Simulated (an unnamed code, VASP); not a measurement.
# Cross-check of YbB2 between VASP and the unnamed code, part 2 of 2

Aim: how closely do two programs agree when they are given the same cell, functional and k mesh? The cell is taken from a series of runs on this material, whose earlier steps may have relaxed, scaled, displaced or heated it; both programs get it as it stands.

VASP 6.6.1 and the unnamed code.

So far: The structure; the unnamed code: relaxation of cell and atoms, PBEsol.

## 3. VASP: relaxation of cell and atoms, PBEsol

Level of this step: PBEsol; plane waves and PAW (Yb, B) (VASP).

The same cell, functional, mesh and smearing now go to VASP, with its own data sets.

Lines of VASP's logs that name or quote its potential files are left out.

The input, INCAR:

```
SYSTEM = YbB2
PREC = Accurate
ENCUT = 600
EDIFF = 1E-07
NELM = 200
ISMEAR = 1
SIGMA = 0.2
LREAL = .FALSE.
ALGO = Normal
GGA = PS
NBANDS = 21
LASPH = .TRUE.
LORBIT = 11
LWAVE = .FALSE.
LCHARG = .FALSE.
ISIF = 3
IBRION = 2
NSW = 80
EDIFFG = -0.005
GGA_COMPAT = .FALSE.
NELMIN = 4
LMAXMIX = 6
KPAR = 2
```

The input, POSCAR:

```
YbB2
1.0
    3.2011100000      0.0000000000      0.0000000000
   -1.6005550000      2.7722420000      0.0000000000
    0.0000000000      0.0000000000      3.7876050000
Yb B
1 2
Direct
    0.0000000000      0.0000000000      0.0000000000
    0.3333333333      0.6666666667      0.5000000000
    0.6666666667      0.3333333333      0.5000000000
```

The input, KPOINTS:

```
Automatic mesh
0
Gamma
15 15 12
0 0 0
```

The projector-augmented-wave data sets are Yb and B (PBE family, release 64).

Launch:

```sh
> mpirun -np 2 vasp_std
```

Numbers of over 12 decimals in the logs are rounded to 6 here.

Log:

```text
[banner, memory and clock lines left out]
running    2 mpi-ranks, on    1 nodes
 distrk:  each k-point on    1 cores,    2 groups
 distr:  one band on    1 cores,    1 groups

 POSCAR found type information on POSCAR YbB
 POSCAR found :  2 types and       3 ions
|                                                                             |
|               ----> ADVICE to this user running VASP <----                  |
|                                                                             |
|     You enforced a specific xc type in the INCAR file but a different       |
|     [... a line on the potential file left out ...]
|     I HOPE YOU KNOW WHAT YOU ARE DOING!                                     |
|                                                                             |

 LDA part: xc-table for (Slater+PW92), standard interpolation
 POSCAR, INCAR and KPOINTS ok, starting setup
 FFT: planning ... GRIDC
 FFT: planning ... GRID_SOFT
 FFT: planning ... GRID
 WAVECAR not read
 entering main loop
       N       E                     dE             d eps       ncg     rms          rms(c)
DAV:   1     0.155711978895E+03    0.15571E+03   -0.11982E+04 10679   0.104E+04
DAV:   2     0.818419261874E+00   -0.15489E+03   -0.14502E+03 10297   0.761E+02
DAV:   3    -0.201399233614E+02   -0.20958E+02   -0.20110E+02 11249   0.152E+02
DAV:   4    -0.232479925976E+02   -0.31081E+01   -0.30556E+01 15374   0.420E+01
DAV:   5    -0.234662327136E+02   -0.21824E+00   -0.21464E+00 14110   0.125E+01    0.485E+01
DAV:   6    -0.408542190051E+02   -0.17388E+02   -0.28937E+02  9835   0.694E+02    0.651E+02
DAV:   7    -0.422649547986E+02   -0.14107E+01   -0.14152E+01 12031   0.297E+01    0.690E+02
DAV:   8    -0.413777545284E+02    0.88720E+00   -0.25553E+00 14574   0.138E+01    0.581E+02
DAV:   9    -0.290554133254E+02    0.12322E+02   -0.21040E+01 14429   0.859E+01    0.177E+02
DAV:  10    -0.258911213365E+02    0.31643E+01   -0.52340E+00 14357   0.670E+01    0.648E+01
DAV:  11    -0.196535258929E+02    0.62376E+01   -0.29141E+01 13518   0.220E+02    0.332E+01
DAV:  12    -0.202439316886E+02   -0.59041E+00   -0.13850E+01 14344   0.110E+02    0.211E+01
DAV:  13    -0.197457934194E+02    0.49814E+00   -0.76667E-01 15391   0.427E+01    0.149E+01
DAV:  14    -0.196806360558E+02    0.65157E-01   -0.17789E-01 15375   0.111E+01    0.139E+01
[...]
DAV:  54    -0.193914758240E+02    0.36912E-04   -0.69365E-05 13943   0.250E-01    0.389E-01
DAV:  55    -0.193914673357E+02    0.84883E-05   -0.11005E-05 14227   0.105E-01    0.318E-01
DAV:  56    -0.193914605535E+02    0.67822E-05   -0.10594E-05 13922   0.149E-01    0.209E-01
DAV:  57    -0.193914481653E+02    0.12388E-04   -0.11008E-05 12607   0.105E-01    0.108E-01
DAV:  58    -0.193914455954E+02    0.25699E-05   -0.57515E-06 13906   0.388E-02    0.457E-02
DAV:  59    -0.193914449146E+02    0.68081E-06   -0.14284E-06 14179   0.177E-02    0.188E-02
DAV:  60    -0.193914447050E+02    0.20959E-06   -0.37564E-07 11697   0.119E-02    0.778E-03
DAV:  61    -0.193914446897E+02    0.15294E-07   -0.12768E-07  6857   0.182E-02
   1 F= -.19391445E+02 E0= -.19411654E+02  d E =-.193914E+02
[...]
2 F= -.19391503E+02 E0= -.19411616E+02  d E =-.583394E-04
[...]
3 F= -.19391503E+02 E0= -.19411599E+02  d E =-.582130E-04
[...]
4 F= -.19391504E+02 E0= -.19411612E+02  d E =-.593688E-04
[...]
5 F= -.19391473E+02 E0= -.19411634E+02  d E =0.314828E-04
[...]
6 F= -.19391504E+02 E0= -.19411623E+02  d E =-.230906E-06
 curvature:  -0.28 expect dE=-0.235E-05 dE for cont linesearch -0.213E-05
 ZBRENT: interpolating
 opt :   0.1755  next Energy=   -19.391505 (dE=-0.132E-05)
 bond charge predicted
       N       E                     dE             d eps       ncg     rms          rms(c)
DAV:   1    -0.193915618341E+02   -0.57481E-04   -0.37302E-04 14155   0.101E+00    0.108E-01
DAV:   2    -0.193934973071E+02   -0.19355E-02   -0.15436E-02 10305   0.377E+00    0.571E-01
DAV:   3    -0.193915134915E+02    0.19838E-02   -0.13190E-02  9724   0.353E+00    0.478E-02
DAV:   4    -0.193915067284E+02    0.67631E-05   -0.50590E-05 13123   0.180E-01    0.195E-02
DAV:   5    -0.193915048110E+02    0.19174E-05   -0.73297E-06 14466   0.807E-02    0.858E-03
DAV:   6    -0.193915046961E+02    0.11490E-06   -0.29463E-06 14607   0.448E-02    0.778E-03
DAV:   7    -0.193915048196E+02   -0.12346E-06   -0.30816E-07  9596   0.745E-03    0.568E-03
DAV:   8    -0.193915048808E+02   -0.61223E-07   -0.81021E-08  6049   0.698E-03
   7 F= -.19391505E+02 E0= -.19411620E+02  d E =-.822378E-06
 curvature:  -0.14 expect dE=-0.101E-06 dE for cont linesearch -0.136E-07
 trial: gam=-0.02855 g(F)=  0.563E-45 g(S)=  0.699E-06 ort =-0.262E-05 (trialstep = 0.864E+00)
 search vector abs. value=  0.908E-06
 reached required accuracy - stopping structural energy minimisation
```

Hardware: 2 MPI ranks of Intel Xeon Platinum 8488C (Sapphire Rapids), shared host.

OUTCAR, selected parts (step 3):

```text
ion  position               nearest neighbor table
   1  0.000  0.000  0.000-   2 2.65   2 2.65   3 2.65   3 2.65   2 2.65   3 2.65   2 2.65   3 2.65
                             3 2.65   3 2.65   2 2.65   2 2.65
   2  0.333  0.667  0.500-   3 1.85   3 1.85   3 1.85   1 2.65   1 2.65   1 2.65   1 2.65   1 2.65
                             1 2.65
   3  0.667  0.333  0.500-   2 1.85   2 1.85   2 1.85   1 2.65   1 2.65   1 2.65   1 2.65   1 2.65
                             1 2.65

  LATTYP: Found a hexagonal cell.
 ALAT       =     3.2011100000
 C/A-ratio  =     1.1832161344

 Subroutine GETGRP returns: Found 24 space group operations
 (whereof 24 operations were pure point group operations)

The static configuration has the point symmetry D_6h.

 Found    189 irreducible k-points:

   k-points           NKPTS =    189   k-points in BZ     NKDIM =    189   number of bands    NBANDS=     21

   dimension x,y,z NGX =    28 NGY =   28 NGZ =   30
   dimension x,y,z NGXF=    56 NGYF=   56 NGZF=   60

   ENCUT  =  600.0 eV  44.10 Ry    6.64 a.u.   6.39  6.39  7.56*2*pi/ulx,y,z

   NELECT =      30.0000    total number of electrons

 k-points in reciprocal lattice and weights: Automatic mesh
   0.00000000  0.00000000  0.00000000       0.000
   0.06666667  0.00000000  0.00000000       0.002
   0.13333333 -0.00000000  0.00000000       0.002
   0.20000000  0.00000000  0.00000000       0.002
   0.26666667 -0.00000000  0.00000000       0.002
   0.33333333  0.00000000  0.00000000       0.002
   0.40000000  0.00000000  0.00000000       0.002
   0.46666667  0.00000000  0.00000000       0.002
   0.06666667  0.06666667  0.00000000       0.002
[...]
0.33333333  0.26666667  0.50000000       0.004
   0.33333333  0.33333333  0.50000000       0.001

 average (electrostatic) potential at core
       1 -32.2292       2 -27.3372       3 -27.3372

 E-fermi :   4.0501

 k-point     1 :       0.0000    0.0000    0.0000
  band No.  band energies     occupation
    ...
     11       3.6830      2.02621
     12       3.6830      2.02622
     13       3.7271      2.04476
     14       3.7271      2.04476
     15       3.7601      2.05962
     16       4.1905      0.07882
     17      10.6868      0.00000
     18      10.6868      0.00000
     19      10.8446      0.00000
     20      10.9902      0.00000
    ...

 k-point     2 :       0.0667    0.0000    0.0000
  band No.  band energies     occupation
    ...
     11       3.6443      2.01454
     12       3.6641      2.01993
     13       3.7381      2.04985
     14       3.8582      2.04073
     15       3.8971      1.96102
     16       4.1702      0.15930
     17       9.9268      0.00000
     18      10.3471      0.00000
     19      11.1606      0.00000
     20      11.5010      0.00000
    ...

 k-point     3 :       0.1333   -0.0000    0.0000
  band No.  band energies     occupation
    ...
     10       3.6179      2.00918
     11       3.6554      2.01742
     12       3.7130      2.03839
     13       3.7284      2.04533
     14       4.0288      1.17948
     15       4.1176      0.46323
     16       4.1444      0.29217
     17       9.0578      0.00000
     18      10.2532      0.00000
     19      11.1615      0.00000
    ...

  Total        0.0039483      0.0039483     -0.0035071      0.0000000      0.0000000      0.0000000
  in kB        0.1882377      0.1882376     -0.1672035      0.0000000      0.0000000      0.0000000
  external PRESSURE =       0.0697572 kB  Pullay stress =       0.0000000 kB

  energy-cutoff  :      600.00
  volume of cell :       33.61
      direct lattice vectors                 reciprocal lattice vectors
     3.198760079  0.000000000  0.000000000     0.312621133  0.180491933  0.000000000
    -1.599380039  2.770206910  0.000000000     0.000000000  0.360983866  0.000000000
     0.000000000 -0.000000000  3.792439005     0.000000000 -0.000000000  0.263682553

 POSITION                                       TOTAL-FORCE (eV/Angst)
 -----------------------------------------------------------------------------------
      0.00000      0.00000      0.00000        -0.000000      0.000000      0.000000
     -0.00000      1.84680      1.89622        -0.000000     -0.000000      0.000000
      1.59938      0.92340      1.89622         0.000000      0.000000     -0.000000
 -----------------------------------------------------------------------------------
    total drift:                               -0.000000      0.000000      0.000000

  FREE ENERGIE OF THE ION-ELECTRON SYSTEM (eV)
  ---------------------------------------------------
  free  energy   TOTEN  =       -19.3915048808 eV

  energy  without entropy=      -19.4518494276  energy(sigma->0) =      -19.41161973

 reached required accuracy - stopping structural energy minimisation

 total charge
# of ion       s       p       d       f       tot
--------------------------------------------------
    1        2.173   6.175   0.685  13.379  22.412
    2        0.672   1.169   0.000   0.000   1.841
    3        0.672   1.169   0.000   0.000   1.841
--------------------------------------------------
tot          3.518   8.513   0.685  13.379  26.095

[... 3 further parts left out ...]
```

CONTCAR:

```
YbB2
   1.00000000000000
     3.1987600785301944    0.0000000000000000    0.0000000000000000
    -1.5993800392650972    2.7702069095884339    0.0000000000000000
     0.0000000000000000   -0.0000000000000000    3.7924390047088896
  Yb              B
     1     2
Direct
     0.0000000000000000    0.0000000000000000    0.0000000000000000
     0.3333333332999970    0.6666666667000030    0.5000000000000000
     0.6666666667000030    0.3333333332999970    0.5000000000000000
```

## 4. Side by side

Known differences besides the potentials themselves: the cutoff is 420 eV in the unnamed code and 600 eV in VASP; the unnamed code makes its cores anew for this functional, VASP keeps those of its PBE data sets; the unnamed code adds a Pulay correction to the stress that steers its cell, VASP none. Total energies have different zeros and are not compared.

Both answers:

```
                                         quantity  unnamed  VASP  difference
                                      volume (Å³)   33.52  33.61     -0.26 %
edge a after relaxation, in the typed setting (Å)   3.197  3.199     -0.07 %
edge c after relaxation, in the typed setting (Å)   3.788  3.792     -0.12 %
```

## 5. What came out

- difference in volume (relaxation of cell and atoms, PBEsol): -0.26 %

The difference in volume is -0.26 % (relaxation of cell and atoms, PBEsol), within the 1.2 % picked in this series as the mark of a large difference, as far as the stopping tolerances let one tell. 2 further pairs of this series are not shown here. Such differences can come from data sets, numerical settings and the points named under the comparisons, not from the functional's error against experiment.

[Lines on the potential files, build, host, timing and source positions are cut from VASP's logs without a mark.]

[Logs are printed without paths, hosts, clocks, repeated set-up lines and the standing remarks that a program may print on its own settings, such as how far it seeks lower states.]

[Hosts, paths, dates, database ids (printed as entryN), source tags and the programs' standing remarks are cut or masked in the printed files.]

[VASP runs that did not converge can be left out without a line of their own.]
